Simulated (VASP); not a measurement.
# ReS2 in VASP: further runs, part 2 of 3

VASP 6.6.1.

## (3) Relaxation of cell and atoms, LDA

This run uses another cell than the first one, of 63.33 Å³/atom, 0.971 times its volume.

The input, INCAR:

```
SYSTEM = ReS2
PREC = Accurate
ENCUT = 600
EDIFF = 1E-7
ISMEAR = 0
SIGMA = 0.03
LREAL = .FALSE.
LASPH = .TRUE.
NELM = 80
ALGO = Normal
ISIF = 3
LWAVE = .FALSE.
LCHARG = .FALSE.
IBRION = 2
NSW = 90
EDIFFG = -0.005
LATTICE_CONSTRAINTS = .TRUE. .TRUE. .FALSE.
KPAR = 4
```

The input, KPOINTS:

```
Automatic mesh
0
G
  6 6 1
  0 0 0
```

The input, POSCAR:

```
ReS2                                    
1.0
    6.3022476426     -0.0078740866      0.0000000000
    3.0878664689      5.6113612523      0.0000000000
    0.0000000000      0.0000000000     21.4741522500
  S               Re            
     8     4
Direct
     0.8091637062727639    0.8653345208745467    0.4189736674239758
     0.2693006148525606    0.9126701878264211    0.4272832301039834
     0.3089073112954862    0.3714381706116116    0.4375625571979291
     0.7697062603877977    0.4033383357021498    0.4453220549503055
     0.1375260270843603    0.2114653958957089    0.5546945778434097
     0.5983262546698900    0.2433644864548735    0.5624541875605702
     0.6379315044129371    0.7021332854545025    0.5727332804527316
     0.0980690351211186    0.7494682967426751    0.5810428656392947
     0.5150390873061027    0.9946034354540175    0.4974131302629607
     0.9415700779101452    0.0219103262349545    0.4993353766536359
     0.9656626617780468    0.5928930911393431    0.5006810600772245
     0.3921932089087911    0.6202002276091980    0.5026032918339933
```

Potentials or basis: VASP PAW LDA potentials, release 64 (S, Re).

Command:

```console
cat potpaw_LDA.64/S/POTCAR potpaw_LDA.64/Re/POTCAR > POTCAR
mpirun -np 4 vasp_std > vasp.out
```

OUTCAR:

```text
SYSTEM = ReS2
   PREC = Accurate
   ENCUT = 600
   EDIFF = 1E-7
   ISMEAR = 0
   LREAL = .FALSE.
   LASPH = .TRUE.
   NELM = 80
   ISIF = 3
   IBRION = 2
   NSW = 90
   EDIFFG = -0.005

 ion  position               nearest neighbor table
   1  0.809  0.865  0.419-  11 2.33   9 2.34  10 2.34
   2  0.269  0.913  0.427-  12 2.31   9 2.39  10 2.40
   3  0.309  0.371  0.438-  12 2.36  11 2.36   9 2.48
   4  0.770  0.403  0.445-  11 2.42  12 2.43  10 2.44
   5  0.138  0.211  0.555-  10 2.42   9 2.43  11 2.44
   6  0.598  0.243  0.562-   9 2.36  10 2.36  12 2.48
   7  0.638  0.702  0.573-   9 2.31  12 2.39  11 2.40
   8  0.098  0.749  0.581-  10 2.33  12 2.34  11 2.34
   9  0.515  0.995  0.497-   7 2.31   1 2.34   6 2.36   2 2.39   5 2.43   3 2.48  11 2.77  10 2.78
                            12 2.85
  10  0.942  0.022  0.499-   8 2.33   1 2.34   6 2.36   2 2.40   5 2.42   4 2.44  11 2.68  12 2.77
                             9 2.78
  11  0.966  0.593  0.501-   1 2.33   8 2.34   3 2.36   7 2.40   4 2.42   5 2.44  10 2.68   9 2.77
                            12 2.78
  12  0.392  0.620  0.503-   2 2.31   8 2.34   3 2.36   7 2.39   4 2.43   6 2.48  10 2.77  11 2.78
                             9 2.85

  LATTYP: Found a simple monoclinic cell.
 ALAT       =     6.3022525616
 B/A-ratio  =     3.4073772893
 C/A-ratio  =     1.0162818518
 COS(beta)  =    -0.4810176676

  Lattice vectors:

 A1 = (   6.3022476426,  -0.0078740866,   0.0000000000)
 A2 = (   0.0000000000,   0.0000000000,  21.4741522500)
 A3 = (  -3.0878664689,  -5.6113612523,   0.0000000000)

Analysis of symmetry for initial positions (statically):
=====================================================================
 Subroutine PRICEL returns:
 Original cell was already a primitive cell.

 Routine SETGRP: Setting up the symmetry group for a
 simple monoclinic supercell.

 Subroutine GETGRP returns: Found  2 space group operations
 (whereof  1 operations were pure point group operations)
 out of a pool of  4 trial point group operations.

The static configuration has the point symmetry C_1 .
 The point group associated with its full space group is S_2 .

Analysis of symmetry for dynamics (positions and initial velocities):
=====================================================================
 Subroutine PRICEL returns:
 Original cell was already a primitive cell.

 Routine SETGRP: Setting up the symmetry group for a
 simple monoclinic supercell.

 Subroutine GETGRP returns: Found  2 space group operations
 (whereof  1 operations were pure point group operations)
 out of a pool of  4 trial point group operations.

The dynamic configuration has the point symmetry C_1 .
 The point group associated with its full space group is S_2 .

 Subroutine INISYM returns: Found  2 space group operations
 (whereof  1 operations are pure point group operations),
 and found     1 'primitive' translations

----------------------------------------------------------------------------------------

                                     Primitive cell

  volume of cell :     759.9381

  direct lattice vectors                    reciprocal lattice vectors
     6.302247643 -0.007874087  0.000000000     0.158564530 -0.087256206  0.000000000
     3.087866469  5.611361252  0.000000000     0.000222504  0.178087436  0.000000000
     0.000000000  0.000000000 21.474152250     0.000000000  0.000000000  0.046567612

  length of vectors
     6.302252562  6.404864904 21.474152250     0.180987170  0.178087575  0.046567612

[... 45 lines left out ...]
     0.030164528  0.029681262  0.046567612

  Shift w.r.t. Gamma in fractional coordinates (k-lattice)
     0.000000000  0.000000000  0.000000000

 Subroutine IBZKPT returns following result:
 ===========================================

 Found     20 irreducible k-points:

 Following reciprocal coordinates:
            Coordinates               Weight
  0.000000  0.000000  0.000000      1.000000
  0.166667 -0.000000  0.000000      2.000000
  0.333333 -0.000000  0.000000      2.000000
  0.500000 -0.000000  0.000000      1.000000
  0.000000  0.166667  0.000000      2.000000
  0.166667  0.166667  0.000000      2.000000
[... 12 lines left out ...]
  0.333333  0.500000  0.000000      2.000000
  0.500000  0.500000  0.000000      1.000000
   k-points           NKPTS =     20   k-points in BZ     NKDIM =     20   number of bands    NBANDS=     45
   number of dos      NEDOS =    301   number of ions     NIONS =     12
   total plane-waves  NPLWV = 486000
   dimension x,y,z NGX =    50 NGY =   54 NGZ =  180
   dimension x,y,z NGXF=   100 NGYF=  108 NGZF=  360
   ions per type =               8   4
   NGX,Y,Z   is equivalent  to a cutoff of  13.19, 14.02, 13.94 a.u.
   NGXF,Y,Z  is equivalent  to a cutoff of  26.38, 28.03, 27.87 a.u.
 SYSTEM =  ReS2
   PREC   = accura    normal or accurate (medium, high low for compatibility)
   ISTART =      0    job   : 0-new  1-cont  2-samecut
   ICHARG =      2    charge: 1-file 2-atom 10-const
   ISPIN  =      1    spin polarized calculation?
   LNONCOLLINEAR =      F non collinear calculations
   LSORBIT =      F    spin-orbit coupling
   LASPH  =      T    aspherical Exc in radial PAW
   ENCUT  =  600.0 eV  44.10 Ry    6.64 a.u.  12.59 12.79 42.89*2*pi/ulx,y,z
   NELM   =     80;   NELMIN=  2; NELMDL= -5     # of ELM steps
   EDIFF  = 0.1E-06   stopping-criterion for ELM
   LREAL  =      F    real-space projection
   EDIFFG = -.5E-02   stopping-criterion for IOM
   NSW    =     90    number of steps for IOM
   IBRION =      2    ionic relax: 0-MD 1-quasi-New 2-CG
   NFREE  =      1    steps in history (QN), initial steepest desc. (CG)
   ISIF   =      3    stress and relaxation
   ISYM   =      2    0-nonsym 1-usesym 2-fastsym
   POTIM  = 0.5000    time-step for ionic-motion
   TEBEG  =    0.0;   TEEND  =   0.0 temperature during run
   PSTRESS=    0.0 pullay stress
   NELECT =      76.0000    total number of electrons
   NUPDOWN=      -1.0000    fix difference up-down
   EMIN   =  10.00;   EMAX   =-10.00  energy-range for DOS
   EFERMI =   0.00;   METHOD = LEGACY
   ISMEAR =     0;   SIGMA  =   0.03  broadening in eV -4-tet -1-fermi 0-gaus
   EFERMI_NEDOS =   21; number of points for ismear=-14 and -15
   IALGO  =     38    algorithm
   IMIX   =      4    mixing-type and parameters
     AMIX     =   0.40;   BMIX     =  1.00
     AMIX_MAG =   1.60;   BMIX_MAG =  1.00
  volume/ion in A,a.u.               =      63.33       427.36
  Fermi-wavevector in a.u.,A,eV,Ry     =   0.759894  1.435992  7.856543  0.577440
  Thomas-Fermi vector in A             =   1.858791
   LORBIT       =      0    0 simple, 1 ext, 2 COOP (PROOUT), +10 PAW based schemes
   GGA     = CA    functional components
   LHFCALC =     F    Hartree Fock is set to
   AEXX    =    0.0000 exact exchange contribution
   IVDW    =     0    specifies the selected vdW correction
   LEPSILON=     F    determine dielectric tensor
   LRPA    =     F    only Hartree local field effects (RPA)
 conjugate gradient relaxation of ions
 non-spin polarized calculation
 Gauss-broadening in eV      SIGMA  =   0.03
  energy-cutoff  :      600.00
  volume of cell :      759.94
 maximum number of plane-waves:     25436
   NGX = 25   NGY = 25   NGZ = 85

--------------------------------------- Ionic step        1  -------------------------------------------

 number of electron      76.0000000 magnetization

 Free energy of the ion-electron system (eV)
  ---------------------------------------------------
  ext. energy  EPLUGINS =         0.00000000
  ---------------------------------------------------
  free energy    TOTEN  =       -99.85360106 eV

  energy without entropy =      -99.85360106  energy(sigma->0) =      -99.85360106

------------------------ aborting loop because EDIFF is reached ----------------------------------------

  FORCE on cell =-STRESS in cart. coord.  units (eV):
  Direction    XX          YY          ZZ          XY          YZ          ZX
  --------------------------------------------------------------------------------------
  -------------------------------------------------------------------------------------
  Total       -0.0259672      0.0236809     -0.0305520      0.0028263     -0.0045524      0.0036636
  in kB       -0.0547466      0.0499265     -0.0644128      0.0059587     -0.0095978      0.0077239
  external PRESSURE =      -0.0230777 kB  Pullay stress =       0.0000000 kB
[... 79 lines left out ...]
--------------------------------------- Ionic step        3  -------------------------------------------

 number of electron      76.0000000 magnetization

 Free energy of the ion-electron system (eV)
  ---------------------------------------------------
  ext. energy  EPLUGINS =         0.00000000
  ---------------------------------------------------
  free energy    TOTEN  =       -99.85360573 eV

  energy without entropy =      -99.85360573  energy(sigma->0) =      -99.85360573

 E-fermi :  -2.6411     XC(G=0):  -3.5670

 val. band max:       -2.7817371743   @ k =   0.1667  -0.0000   0.0000
 cond. band min:      -1.2987625707   @ k =   0.0000   0.0000   0.0000
 fundamental gap:      1.4829746036
 Fermi energy:        -2.6410740084

 k-point     1 :       0.0000    0.0000    0.0000
  band No.  band energies     occupation
      1     -17.6667      2.00000
      2     -16.1744      2.00000
      3     -15.7763      2.00000
      4     -15.6880      2.00000
      5     -15.2865      2.00000
      6     -15.1327      2.00000
[... 988 lines left out ...]
  FREE ENERGIE OF THE ION-ELECTRON SYSTEM (eV)
  ---------------------------------------------------
  free  energy   TOTEN  =       -99.8536057341 eV

  energy  without entropy=      -99.8536057341  energy(sigma->0) =      -99.85360573

 reached required accuracy - stopping structural energy minimisation
```

Run time: 9.1 min. Hardware: 4 MPI ranks of Intel Xeon 6975P-C (Granite Rapids), shared host; peak memory 1.1 GiB.

What came out:

```yaml
Free_energy: -99.8536 eV
Energy_gained_by_relaxing: 0.0 meV/atom
Ionic_steps: 3
Largest_force_after_relaxing: 0.004 eV/Å
Band_gap_on_the_k_mesh: 1.48 eV, indirect (least direct gap 1.51 eV)
```

Forces on the atoms (eV/Å):
```
S   -0.001 -0.001 -0.001
S    0.001 -0.003 -0.003
S    0.000  0.001  0.000
S    0.000  0.000  0.001
S    0.000  0.000 -0.001
S    0.000 -0.001  0.000
S   -0.001  0.003  0.003
S    0.001  0.001  0.001
Re  -0.001  0.001  0.003
Re   0.001  0.002  0.001
Re  -0.001 -0.002 -0.001
Re   0.001 -0.001 -0.003
```

Final structure:
```yaml
crystal:
  lattice:
    - [6.30181, -0.00783, 0.00000]
    - [3.08769, 5.61174, 0.00000]
    - [0.00000, 0.00000, 21.47415]
  atoms:
    - { symbol: S, position: [0.80916, 0.86534, 0.41898] }
    - { symbol: S, position: [0.26931, 0.91266, 0.42728] }
    - { symbol: S, position: [0.30891, 0.37144, 0.43756] }
    - { symbol: S, position: [0.76969, 0.40335, 0.44532] }
    - { symbol: S, position: [0.13754, 0.21145, 0.55469] }
    - { symbol: S, position: [0.59833, 0.24336, 0.56246] }
    - { symbol: S, position: [0.63792, 0.70214, 0.57274] }
    - { symbol: S, position: [0.09807, 0.74947, 0.58104] }
    - { symbol: Re, position: [0.51504, 0.99460, 0.49741] }
    - { symbol: Re, position: [0.94159, 0.02188, 0.49933] }
    - { symbol: Re, position: [0.96564, 0.59293, 0.50068] }
    - { symbol: Re, position: [0.39219, 0.62020, 0.50261] }
```

Levels at points of the mesh, in eV from the valence-band top:
```tsv
k point	band 35	band 36	band 37	band 38	band 39	band 40	band 41	band 42
(0.00, 0.00, 0.00)	-0.46	-0.44	-0.24	-0.02	1.48	2.09	2.22	2.33
(0.50, 0.00, 0.00)	-0.72	-0.72	-0.39	-0.34	1.77	2.09	2.11	2.27
(0.00, 0.50, 0.00)	-0.88	-0.57	-0.35	-0.08	1.78	1.98	2.13	2.19
(0.50, 0.50, 0.00)	-0.59	-0.53	-0.48	-0.37	1.76	1.99	2.00	2.07
```

Caveat: spin-orbit coupling is left out, which moves the levels of the heavy elements; without dispersion, layers of such crystals drift apart on relaxing, which shifts levels and gaps; volumes and pressures include the vacuum.

## (4) Relaxation of cell and atoms, PBE

The input, INCAR:

```
PREC = Accurate ; ENCUT = 600
EDIFF = 1E-6 ; ISMEAR = 0
SIGMA = 0.03 ; LREAL = F
LASPH = T ; NELM = 80
ALGO = Normal ; ISIF = 3
LWAVE = F ; LCHARG = F
GGA = PE ; IBRION = 2
NSW = 90 ; EDIFFG = -0.01
LATTICE_CONSTRAINTS = .TRUE. .TRUE. .FALSE. ; KPAR = 4
```

The input, KPOINTS:

```
regular mesh
0
Gamma
  6 6 1
```

The input, POSCAR:

```
ReS2
1.0
    6.3995039800      0.0000000000      0.0000000000
    3.1426413600      5.6935693700      0.0000000000
    0.0000000000      0.0000000000     21.4741522500
S Re
8 4
Direct
    0.8068649600      0.8678834900      0.4191085100
    0.2711254500      0.9110968300      0.4274718500
    0.3062616300      0.3745038900      0.4371447200
    0.7706318500      0.4030570900      0.4448526700
    0.1366159100      0.2117576500      0.5551743200
    0.6010105800      0.2402682800      0.5628690800
    0.6360763000      0.7036807000      0.5725213600
    0.1003441200      0.7468999100      0.5808914900
    0.5152461600      0.9953967800      0.4977906200
    0.9421151800      0.0206420700      0.4994366600
    0.9651201500      0.5941932800      0.5005971100
    0.3919834600      0.6194397900      0.5022408900
```

Potentials or basis: VASP PAW PBE potentials, release 64 (S, Re).

Command:

```console
cat potpaw_PBE.64/S/POTCAR potpaw_PBE.64/Re/POTCAR > POTCAR
mpirun -np 4 vasp_std > vasp.out
```

Wall time 40 min (4 MPI ranks of AMD EPYC 9R45 (Zen 5), shared host); peak memory 1.6 GiB.

The run converged. Its results:

```
Free energy                            : -89.4898 eV
Relaxed volume                         : 65.44 Å³/atom
Relaxed cell                           : a = 6.410 Å, b = 6.513 Å, c = 21.474 Å, α = 90.00°, β = 90.00°, γ = 61.17°
Space group after relaxing (to 0.05 Å) : P-1 (No. 2)
Energy gained by relaxing              : 1.4 meV/atom
Ionic steps                            : 15
Largest force after relaxing           : 0.009 eV/Å
Band gap on the k mesh                 : 1.43 eV, direct
```

Forces in eV/Å, atoms in the order of the input:
```
S   -0.003  0.000 -0.007
S    0.004  0.002 -0.001
S   -0.003  0.000  0.002
S    0.004 -0.003  0.006
S   -0.004  0.003 -0.006
S    0.004  0.000 -0.003
S   -0.004 -0.002  0.000
S    0.003  0.000  0.007
Re   0.001  0.002 -0.008
Re   0.000  0.006 -0.006
Re  -0.001 -0.006  0.006
Re  -0.001 -0.002  0.009
```

Step by step:
```
step  energy change (eV)  largest force (eV/Å)  pressure (GPa)  volume (Å³)
   1              0.0000                0.3664            0.48       782.43
   2              0.0167                0.3827           -0.70       795.80
   3             -0.0138                0.0995           -0.01       787.73
   4             -0.0161                0.0569           -0.01       786.31
   5             -0.0162                0.1005            0.00       784.64
   6             -0.0165                0.0662           -0.01       785.38
   7             -0.0168                0.0449           -0.01       784.97
   8             -0.0168                0.0329            0.00       785.05
   9             -0.0170                0.0193           -0.01       785.21
  10             -0.0170                0.0394           -0.01       785.40
  11             -0.0170                0.0207           -0.01       785.30
  12             -0.0170                0.0174           -0.01       785.27
  13             -0.0170                0.0208           -0.01       785.29
  14             -0.0170                0.0181           -0.01       785.28
  15             -0.0171                0.0090            0.00       785.34
```

Final structure:
```yaml
crystal:
  lattice:
    - [6.40986, -0.00373, 0.00000]
    - [3.14441, 5.70364, 0.00000]
    - [0.00000, 0.00000, 21.47415]
  atoms:
    - { symbol: S, position: [0.80834, 0.86648, 0.41843] }
    - { symbol: S, position: [0.27035, 0.91105, 0.42684] }
    - { symbol: S, position: [0.30758, 0.37337, 0.43695] }
    - { symbol: S, position: [0.76999, 0.40350, 0.44487] }
    - { symbol: S, position: [0.13725, 0.21130, 0.55514] }
    - { symbol: S, position: [0.59965, 0.24144, 0.56307] }
    - { symbol: S, position: [0.63689, 0.70375, 0.57318] }
    - { symbol: S, position: [0.09890, 0.74832, 0.58159] }
    - { symbol: Re, position: [0.51493, 0.99513, 0.49742] }
    - { symbol: Re, position: [0.94191, 0.02123, 0.49937] }
    - { symbol: Re, position: [0.96532, 0.59357, 0.50065] }
    - { symbol: Re, position: [0.39230, 0.61967, 0.50260] }
```

Levels at points of the mesh, in eV from the valence-band top:
```csv
k point,band 34,band 35,band 36,band 37,band 38,band 39,band 40,band 41,band 42,band 43
"(0.00, 0.00, 0.00)",-0.60,-0.41,-0.41,-0.31,0.00,1.43,2.03,2.11,2.21,2.40
"(0.50, 0.00, 0.00)",-1.08,-0.67,-0.64,-0.39,-0.31,1.71,2.02,2.07,2.23,2.42
"(0.00, 0.50, 0.00)",-1.10,-0.83,-0.50,-0.30,-0.09,1.79,1.93,2.00,2.14,2.38
"(0.50, 0.50, 0.00)",-0.77,-0.51,-0.51,-0.45,-0.33,1.71,1.91,2.01,2.07,2.29
```

Caveat: spin-orbit coupling is left out, which moves the levels of the heavy elements; without dispersion, layers of such crystals drift apart on relaxing, which shifts levels and gaps; volumes and pressures include the vacuum.

(Part 2 of 3 ends here.)
